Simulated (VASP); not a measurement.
# CdAu (Pm-3m) in VASP: further runs

CdAu is run at these levels: PBEsol; tasks: single point, relaxation of cell and atoms.

Everything below comes from runs of VASP 6.6.1. Logs are shortened: lines on timing, memory, paths and dates and some standing lists are left out, and cuts for length are marked.

**1. The cell of the first run**

The structure is cubic, space group Pm-3m (No. 221). The conventional cell has a = 3.317 Å, b = 3.317 Å, c = 3.317 Å, α = 90.00°, β = 90.00°, γ = 90.00°. Within 3.8 Å of Cd (site symmetry m-3m) lie 8 Au at 2.87 Å and 6 Cd at 3.32 Å. Au (site symmetry m-3m) has 8 Cd at 2.87 Å and 6 Au at 3.32 Å within 3.8 Å.

**2. Single point, PBEsol**

File INCAR:

```
PREC = Accurate ; ENCUT = 520
EDIFF = 1E-6 ; ISMEAR = -1
SIGMA = 0.05 ; LREAL = False
LASPH = True ; NELM = 60
ALGO = Normal ; ISIF = 2
LWAVE = False ; LCHARG = False
GGA = PS ; NBANDS = 18
```

File KPOINTS:

```
Automatic mesh
0
Gamma
  10 10 10
```

File POSCAR:

```
CdAu
1.0
    3.3170045783      0.0000000000      0.0000000000
    0.0000000000      3.3170045783      0.0000000000
    0.0000000000      0.0000000000      3.3170045783
Cd Au
1 1
Direct
    0.5000000000      0.5000000000      0.5000000000
    0.0000000000      0.0000000000      0.0000000000
```

Potentials or basis: VASP PAW PBE potentials, release 64 (Cd, Au).

The run is started by

```bash
$ cat potpaw_PBE.64/Cd/POTCAR potpaw_PBE.64/Au/POTCAR > POTCAR
$ mpirun -np 1 vasp_std > vasp.out
```

OUTCAR:

```text
PREC = Accurate
   ENCUT = 520
   EDIFF = 1E-6
   ISMEAR = -1
   LREAL = False
   LASPH = True
   NELM = 60
   ISIF = 2
   GGA = PS

 ion  position               nearest neighbor table
   1  0.500  0.500  0.500-   2 2.87   2 2.87   2 2.87   2 2.87   2 2.87   2 2.87   2 2.87   2 2.87

   2  0.000  0.000  0.000-   1 2.87   1 2.87   1 2.87   1 2.87   1 2.87   1 2.87   1 2.87   1 2.87

  LATTYP: Found a simple cubic cell.
 ALAT       =     3.3170045783

  Lattice vectors:

 A1 = (   3.3170045783,   0.0000000000,   0.0000000000)
 A2 = (   0.0000000000,   3.3170045783,   0.0000000000)
 A3 = (   0.0000000000,   0.0000000000,   3.3170045783)

Analysis of symmetry for initial positions (statically):
=====================================================================
 Subroutine PRICEL returns:
 Original cell was already a primitive cell.

 Routine SETGRP: Setting up the symmetry group for a
 simple cubic supercell.

 Subroutine GETGRP returns: Found 48 space group operations
 (whereof 48 operations were pure point group operations)
 out of a pool of 48 trial point group operations.

The static configuration has the point symmetry O_h .

Analysis of symmetry for dynamics (positions and initial velocities):
=====================================================================
 Subroutine PRICEL returns:
 Original cell was already a primitive cell.

 Routine SETGRP: Setting up the symmetry group for a
 simple cubic supercell.

 Subroutine GETGRP returns: Found 48 space group operations
 (whereof 48 operations were pure point group operations)
 out of a pool of 48 trial point group operations.

The dynamic configuration has the point symmetry O_h .

 Subroutine INISYM returns: Found 48 space group operations
 (whereof 48 operations are pure point group operations),
 and found     1 'primitive' translations

----------------------------------------------------------------------------------------

                                     Primitive cell

  volume of cell :      36.4954

  direct lattice vectors                    reciprocal lattice vectors
     3.317004578  0.000000000  0.000000000     0.301476822  0.000000000  0.000000000
     0.000000000  3.317004578  0.000000000     0.000000000  0.301476822  0.000000000
     0.000000000  0.000000000  3.317004578     0.000000000  0.000000000  0.301476822

  length of vectors
     3.317004578  3.317004578  3.317004578     0.301476822  0.301476822  0.301476822

  position of ions in fractional coordinates (direct lattice)
     0.500000000  0.500000000  0.500000000
     0.000000000  0.000000000  0.000000000

  ion indices of the primitive-cell ions
   primitive index   ion index
                 1           1
                 2           2

----------------------------------------------------------------------------------------

 KPOINTS: Automatic mesh

Automatic generation of k-mesh.
 Grid dimensions read from file:
 generate k-points for:   10   10   10

 Generating k-lattice:

  Cartesian coordinates                     Fractional coordinates (reciprocal lattice)
     0.030147682  0.000000000  0.000000000     0.100000000  0.000000000  0.000000000
     0.000000000  0.030147682  0.000000000     0.000000000  0.100000000  0.000000000
     0.000000000  0.000000000  0.030147682     0.000000000  0.000000000  0.100000000

  Length of vectors
     0.030147682  0.030147682  0.030147682

  Shift w.r.t. Gamma in fractional coordinates (k-lattice)
     0.000000000  0.000000000  0.000000000

 Subroutine IBZKPT returns following result:
 ===========================================

 Found     56 irreducible k-points:

 Following reciprocal coordinates:
            Coordinates               Weight
  0.000000  0.000000  0.000000      1.000000
  0.100000  0.000000  0.000000      6.000000
  0.200000  0.000000  0.000000      6.000000
  0.300000  0.000000  0.000000      6.000000
  0.400000  0.000000  0.000000      6.000000
  0.500000  0.000000  0.000000      3.000000
[... 16 lines left out ...]
  0.200000  0.100000  0.100000     24.000000
  0.300000  0.100000  0.100000     24.000000
 [... further k-points ...]
   k-points           NKPTS =     56   k-points in BZ     NKDIM =     56   number of bands    NBANDS=     18
   number of dos      NEDOS =    301   number of ions     NIONS =      2
   total plane-waves  NPLWV =  21952
   dimension x,y,z NGX =    28 NGY =   28 NGZ =   28
   dimension x,y,z NGXF=    56 NGYF=   56 NGZF=   56
   ions per type =               1   1
   NGX,Y,Z   is equivalent  to a cutoff of  14.03, 14.03, 14.03 a.u.
   NGXF,Y,Z  is equivalent  to a cutoff of  28.07, 28.07, 28.07 a.u.
 SYSTEM =  unknown system
   PREC   = accura    normal or accurate (medium, high low for compatibility)
   ISTART =      0    job   : 0-new  1-cont  2-samecut
   ICHARG =      2    charge: 1-file 2-atom 10-const
   ISPIN  =      1    spin polarized calculation?
   LNONCOLLINEAR =      F non collinear calculations
   LSORBIT =      F    spin-orbit coupling
   LASPH  =      T    aspherical Exc in radial PAW
   ENCUT  =  520.0 eV  38.22 Ry    6.18 a.u.   6.17  6.17  6.17*2*pi/ulx,y,z
   NELM   =     60;   NELMIN=  2; NELMDL= -5     # of ELM steps
   EDIFF  = 0.1E-05   stopping-criterion for ELM
   LREAL  =      F    real-space projection
   EDIFFG = 0.1E-04   stopping-criterion for IOM
   NSW    =      0    number of steps for IOM
   IBRION =     -1    ionic relax: 0-MD 1-quasi-New 2-CG
   NFREE  =      0    steps in history (QN), initial steepest desc. (CG)
   ISIF   =      2    stress and relaxation
   ISYM   =      2    0-nonsym 1-usesym 2-fastsym
   POTIM  = 0.5000    time-step for ionic-motion
   TEBEG  =    0.0;   TEEND  =   0.0 temperature during run
   PSTRESS=    0.0 pullay stress
   NELECT =      23.0000    total number of electrons
   NUPDOWN=      -1.0000    fix difference up-down
   EMIN   =  10.00;   EMAX   =-10.00  energy-range for DOS
   EFERMI =   0.00;   METHOD = LEGACY
   ISMEAR =    -1;   SIGMA  =   0.05  broadening in eV -4-tet -1-fermi 0-gaus
   EFERMI_NEDOS =   21; number of points for ismear=-14 and -15
   IALGO  =     38    algorithm
   IMIX   =      4    mixing-type and parameters
     AMIX     =   0.40;   BMIX     =  1.00
     AMIX_MAG =   1.60;   BMIX_MAG =  1.00
  volume/ion in A,a.u.               =      18.25       123.14
  Fermi-wavevector in a.u.,A,eV,Ry     =   1.403583  2.652387 26.804085  1.970045
  Thomas-Fermi vector in A             =   2.526230
   LORBIT       =      0    0 simple, 1 ext, 2 COOP (PROOUT), +10 PAW based schemes
   GGA     = PS    functional components
   LHFCALC =     F    Hartree Fock is set to
   AEXX    =    0.0000 exact exchange contribution
   IVDW    =     0    specifies the selected vdW correction
   LEPSILON=     F    determine dielectric tensor
   LRPA    =     F    only Hartree local field effects (RPA)
 non-spin polarized calculation
  energy-cutoff  :      520.00
  volume of cell :       36.50
 maximum number of plane-waves:      1021
 NGX is ok and might be reduce to    28
   NGX = 13   NGY = 13   NGZ = 13

 number of electron      23.0000005 magnetization

 Free energy of the ion-electron system (eV)
  ---------------------------------------------------
  ext. energy  EPLUGINS =         0.00000000
  ---------------------------------------------------
  free energy    TOTEN  =        -5.46992383 eV

  energy without entropy =       -5.46525966  energy(sigma->0) =       -5.46759175

 E-fermi :   6.2051     XC(G=0): -12.3113

 val. band max:        6.1984024830   @ k =   0.5000   0.5000   0.2000
 cond. band min:       6.2971673440   @ k =   0.4000   0.3000   0.2000
 fundamental gap:      0.0987648610
 Fermi energy:         6.2050508170

 k-point     1 :       0.0000    0.0000    0.0000
  band No.  band energies     occupation
      1      -3.5996      2.00000
      2      -3.2487      2.00000
      3      -3.2487      2.00000
      4      -2.4758      2.00000
      5      -2.4758      2.00000
      6      -2.4758      2.00000
[... 10 lines left out ...]
     17      18.1675      0.00000
     18      22.5441      0.00000

 k-point     2 :       0.1000    0.0000    0.0000
  band No.  band energies     occupation
      1      -3.4379      2.00000
      2      -3.2221      2.00000
      3      -3.1877      2.00000
      4      -2.4869      2.00000
      5      -2.4869      2.00000
      6      -2.4612      2.00000
[... 10 lines left out ...]
     17      18.8496      0.00000
     18      22.2640      0.00000

 k-point     3 :       0.2000    0.0000    0.0000
  band No.  band energies     occupation
      1      -3.1503      2.00000
      2      -3.1001      2.00000
      3      -2.8886      2.00000
      4      -2.5156      2.00000
      5      -2.5156      2.00000
      6      -2.4224      2.00000
[... 10 lines left out ...]
     17      20.9524      0.00000
     18      21.7296      0.00000

 k-point     4 :       0.3000    0.0000    0.0000
  band No.  band energies     occupation
      1      -3.0573      2.00000
      2      -2.9011      2.00000
      3      -2.5503      2.00000
      4      -2.5503      2.00000
      5      -2.3732      2.00000
      6      -2.1329      2.00000
[... 10 lines left out ...]
     17      20.3967      0.00000
     18      21.0421      0.00000

 k-point     5 :       0.4000    0.0000    0.0000
  band No.  band energies     occupation
      1      -2.9781      2.00000
      2      -2.7529      2.00000
      3      -2.5777      2.00000
      4      -2.5777      2.00000
      5      -2.3324      2.00000
      6      -1.2110      2.00000
[... 10 lines left out ...]
     17      18.5790      0.00000
     18      19.1157      0.00000

 k-point     6 :       0.5000    0.0000    0.0000
  band No.  band energies     occupation
      1      -2.9468      2.00000
      2      -2.6965      2.00000
      3      -2.5880      2.00000
      4      -2.5880      2.00000
      5      -2.3165      2.00000
      6      -0.6579      2.00000
[... 10 lines left out ...]
     17      17.4011      0.00000
     18      17.4020      0.00000

 k-point     7 :       0.1000    0.1000    0.0000
  band No.  band energies     occupation
      1      -3.2911      2.00000
      2      -3.1775      2.00000
      3      -3.1468      2.00000
      4      -2.5095      2.00000
      5      -2.4866      2.00000
      6      -2.4421      2.00000
[... 10 lines left out ...]
     17      18.9924      0.00000
     18      21.7949      0.00000

 k-point     8 :       0.2000    0.1000    0.0000
  band No.  band energies     occupation
      1      -3.1174      2.00000
      2      -3.0326      2.00000
      3      -2.8729      2.00000
      4      -2.5448      2.00000
      5      -2.4162      2.00000
      6      -2.4148      2.00000
[... 10 lines left out ...]
     17      20.4655      0.00000
     18      20.9957      0.00000
[... 229 lines left out ...]
     17      18.1485      0.00000
     18      19.0709      0.00000

 k-point    20 :       0.5000    0.4000    0.0000
  band No.  band energies     occupation
      1      -3.3918      2.00000
      2      -2.9948      2.00000
      3      -2.8190      2.00000
      4      -2.7988      2.00000
      5      -2.1001      2.00000
      6       0.2178      2.00000
[... 10 lines left out ...]
     17      17.9235      0.00000
     18      18.8915      0.00000

 k-point    21 :       0.5000    0.5000    0.0000
  band No.  band energies     occupation
      1      -3.4497      2.00000
      2      -3.0103      2.00000
      3      -2.8425      2.00000
      4      -2.8425      2.00000
      5      -2.0329      2.00000
      6       0.2007      2.00000
[... 10 lines left out ...]
     17      17.7361      0.00000
     18      19.2132      0.00000

 k-point    22 :       0.1000    0.1000    0.1000
  band No.  band energies     occupation
      1      -3.1501      2.00000
      2      -3.1243      2.00000
      3      -3.1243      2.00000
      4      -2.5224      2.00000
      5      -2.5224      2.00000
      6      -2.3935      2.00000
[... 10 lines left out ...]
     17      18.9296      0.00000
     18      21.7525      0.00000

 k-point    23 :       0.2000    0.1000    0.1000
  band No.  band energies     occupation
      1      -3.0641      2.00000
      2      -2.9923      2.00000
      3      -2.8411      2.00000
      4      -2.5559      2.00000
      5      -2.5172      2.00000
      6      -2.2463      2.00000
[... 10 lines left out ...]
     17      20.3455      0.00000
     18      20.7481      0.00000

 k-point    24 :       0.3000    0.1000    0.1000
  band No.  band energies     occupation
      1      -2.9861      2.00000
      2      -2.8371      2.00000
      3      -2.7473      2.00000
      4      -2.5973      2.00000
      5      -2.4521      2.00000
      6      -1.6661      2.00000
[... 10 lines left out ...]
     17      18.5821      0.00000
     18      20.1349      0.00000

 [... further k-points ...]

------------------------ aborting loop because EDIFF is reached ----------------------------------------

  FORCE on cell =-STRESS in cart. coord.  units (eV):
  Direction    XX          YY          ZZ          XY          YZ          ZX
  --------------------------------------------------------------------------------------
  -------------------------------------------------------------------------------------
  Total        0.1174567      0.1174567      0.1174567     -0.0000000      0.0000000     -0.0000000
  in kB        5.1564408      5.1564408      5.1564408     -0.0000000      0.0000000     -0.0000000
  external PRESSURE =       5.1564408 kB  Pullay stress =       0.0000000 kB

 VOLUME and BASIS-vectors are now :
 -----------------------------------------------------------------------------
  energy-cutoff  :      520.00
  volume of cell :       36.50
      direct lattice vectors                 reciprocal lattice vectors
     3.317004578  0.000000000  0.000000000     0.301476822  0.000000000  0.000000000
     0.000000000  3.317004578  0.000000000     0.000000000  0.301476822  0.000000000
     0.000000000  0.000000000  3.317004578     0.000000000  0.000000000  0.301476822

 POSITION                                       TOTAL-FORCE (eV/Angst)
 -----------------------------------------------------------------------------------
      1.65850      1.65850      1.65850         0.000000      0.000000      0.000000
      0.00000      0.00000      0.00000         0.000000      0.000000      0.000000
 -----------------------------------------------------------------------------------
    total drift:                                0.000000      0.000000      0.000000

  FREE ENERGIE OF THE ION-ELECTRON SYSTEM (eV)
  ---------------------------------------------------
  free  energy   TOTEN  =        -5.4699238312 eV

  energy  without entropy=       -5.4652596604  energy(sigma->0) =       -5.46759175
```

Run time: 13 s. Hardware: 1 thread of Intel Xeon 6975P-C (Granite Rapids), shared host; peak memory 0.18 GiB.

What came out:

- Free energy: -5.4699 eV
- Pressure: 0.5 GPa
- Band gap on the k mesh: zero (an odd number of electrons rules out a gap without spin polarisation)

Caveat: the PAW data sets were made with another functional, which shifts forces and pressure a little; spin-orbit coupling is left out, which moves the levels of the heavy elements.

**3. Relaxation of cell and atoms, PBEsol**

This run uses another cell than the first one, of 18.30 Å³/atom.

File INCAR:

```
SYSTEM = CdAu
PREC = Accurate ; ENCUT = 600
EDIFF = 1E-6 ; ISMEAR = -1
SIGMA = 0.05 ; LREAL = .False.
LASPH = .True. ; NELM = 60
ALGO = Normal ; ISIF = 3
LWAVE = .False. ; LCHARG = .False.
GGA = PS ; IBRION = 2
NSW = 80 ; EDIFFG = -0.01
```

File KPOINTS:

```
Automatic mesh
0
Gamma
  10 10 10
  0 0 0
```

File POSCAR:

```
CdAu
1.0
    3.3200000000      0.0000000000      0.0000000000
    0.0000000000      3.3200000000      0.0000000000
    0.0000000000      0.0000000000      3.3200000000
Cd Au
1 1
Direct
    0.5000000000      0.5000000000      0.5000000000
    0.0000000000      0.0000000000      0.0000000000
```

Potentials or basis: VASP PAW PBE potentials, release 64 (Cd, Au).

The run is started by

```bash
$ cat potpaw_PBE.64/Cd/POTCAR potpaw_PBE.64/Au/POTCAR > POTCAR
$ mpirun -np 1 vasp_std > vasp.out
```

Run time: 23 s. Hardware: 1 thread of Intel Xeon 6975P-C (Granite Rapids), shared host; peak memory 0.19 GiB.

The run converged. Its results:

```
Free energy                           : -5.4700 eV
Relaxed volume                        : 18.32 Å³/atom
Relaxed cell                          : a = 3.322 Å, b = 3.322 Å, c = 3.322 Å, α = 90.00°, β = 90.00°, γ = 90.00°
Space group after relaxing (to 0.1 Å) : Pm-3m (No. 221)
Energy gained by relaxing             : 0.0 meV/atom
Ionic steps                           : 3
Pressure after relaxing               : 0.0 GPa
Band gap on the k mesh                : zero (an odd number of electrons rules out a gap without spin polarisation)
```

Final structure:
```cif
data_structure
_symmetry_space_group_name_H-M 'P 1'
_symmetry_Int_Tables_number 1
_cell_length_a 3.3216
_cell_length_b 3.3216
_cell_length_c 3.3216
_cell_angle_alpha 90.000
_cell_angle_beta 90.000
_cell_angle_gamma 90.000
_cell_volume 36.65
loop_
_atom_site_label
_atom_site_type_symbol
_atom_site_fract_x
_atom_site_fract_y
_atom_site_fract_z
_atom_site_occupancy
Cd1 Cd 0.50000 0.50000 0.50000 1
Au1 Au 0.00000 0.00000 0.00000 1
```

Levels at points of the mesh, in eV from the Fermi level:
```tsv
k point	band 8	band 9	band 10	band 11	band 12	band 13	band 14	band 15
(0.00, 0.00, 0.00)	-4.95	-3.63	-3.63	-3.63	4.82	4.82	4.82	8.25
(0.50, 0.00, 0.00)	-4.86	-4.61	-4.61	-3.85	-2.61	10.60	10.60	10.97
(0.50, 0.50, 0.00)	-3.80	-3.80	-3.23	-1.69	-1.69	0.47	2.47	11.04
(0.50, 0.50, 0.50)	-5.77	-3.19	-3.19	1.99	2.26	3.95	3.95	3.95
```

Caveat: the PAW data sets were made with another functional, which shifts forces and pressure a little; spin-orbit coupling is left out, which moves the levels of the heavy elements.

**4. Relaxation of cell and atoms, PBEsol, target pressure 5 GPa, at which the enthalpy is minimised**

This run uses another cell than the first one, of 18.30 Å³/atom.

File INCAR:

```
PREC = Accurate
ENCUT = 600
EDIFF = 1E-6
ISMEAR = -1
SIGMA = 0.05
LREAL = False
LASPH = True
NELM = 60
ALGO = Normal
ISIF = 3
LWAVE = False
LCHARG = False
GGA = PS
IBRION = 2
NSW = 80
EDIFFG = -0.01
PSTRESS = 50.0
```

File KPOINTS:

```
Automatic mesh
0
Gamma
  10 10 10
```

POSCAR is that of step 3.

The run is started by

```bash
$ cat potpaw_PBE.64/Cd/POTCAR potpaw_PBE.64/Au/POTCAR > POTCAR
$ mpirun -np 1 vasp_std > vasp.out
```

Wall time 28 s (1 thread of Intel Xeon 6975P-C (Granite Rapids), shared host); peak memory 0.2 GiB.

It converged, with:

```
Free energy                                                : -5.4499 eV
Relaxed volume                                             : 17.64 Å³/atom
Relaxed cell                                               : a = 3.280 Å, b = 3.280 Å, c = 3.280 Å, α = 90.00°, β = 90.00°, γ = 90.00°
Space group after relaxing (to 0.1 Å)                      : Pm-3m (No. 221)
Energy change on relaxing (the run minimises the enthalpy) : +10.1 meV/atom
Ionic steps                                                : 3
Pressure after relaxing                                    : 4.9 GPa
Band gap on the k mesh                                     : zero (an odd number of electrons rules out a gap without spin polarisation)
```

The path:
| step | energy change (eV) | largest force (eV/Å) | pressure (GPa) | volume (Å³) |
| --- | --- | --- | --- | --- |
| 1 | 0.0000 | 0.0000 | 0.16 | 36.59 |
| 2 | 0.1013 | 0.0000 | 12.28 | 33.75 |
| 3 | 0.0201 | 0.0000 | 4.95 | 35.29 |

Final structure:
```yaml
crystal:
  lattice:
    - [3.28000, 0.00000, 0.00000]
    - [0.00000, 3.28000, 0.00000]
    - [0.00000, 0.00000, 3.28000]
  atoms:
    - { symbol: Cd, position: [0.50000, 0.50000, 0.50000] }
    - { symbol: Au, position: [0.00000, 0.00000, 0.00000] }
```

Levels at points of the mesh, in eV from the Fermi level:
```tsv
k point	band 9	band 10	band 11	band 12	band 13	band 14	band 15
(0.00, 0.00, 0.00)	-3.71	-3.71	-3.71	4.86	4.86	4.86	8.69
(0.50, 0.00, 0.00)	-4.79	-4.79	-3.97	-2.66	10.85	10.85	11.27
(0.50, 0.50, 0.00)	-3.88	-3.30	-1.85	-1.85	0.59	2.67	11.28
(0.50, 0.50, 0.50)	-3.26	-3.26	2.12	2.39	4.01	4.01	4.01
```

Caveat: the cell is relaxed towards a set pressure, so the run minimises the enthalpy, not the energy; the PAW data sets were made with another functional, which shifts forces and pressure a little; spin-orbit coupling is left out, which moves the levels of the heavy elements.

(Part 1 of 2 ends here.)

The gap in the log of VASP goes by the Fermi energy; the results here count the filled bands.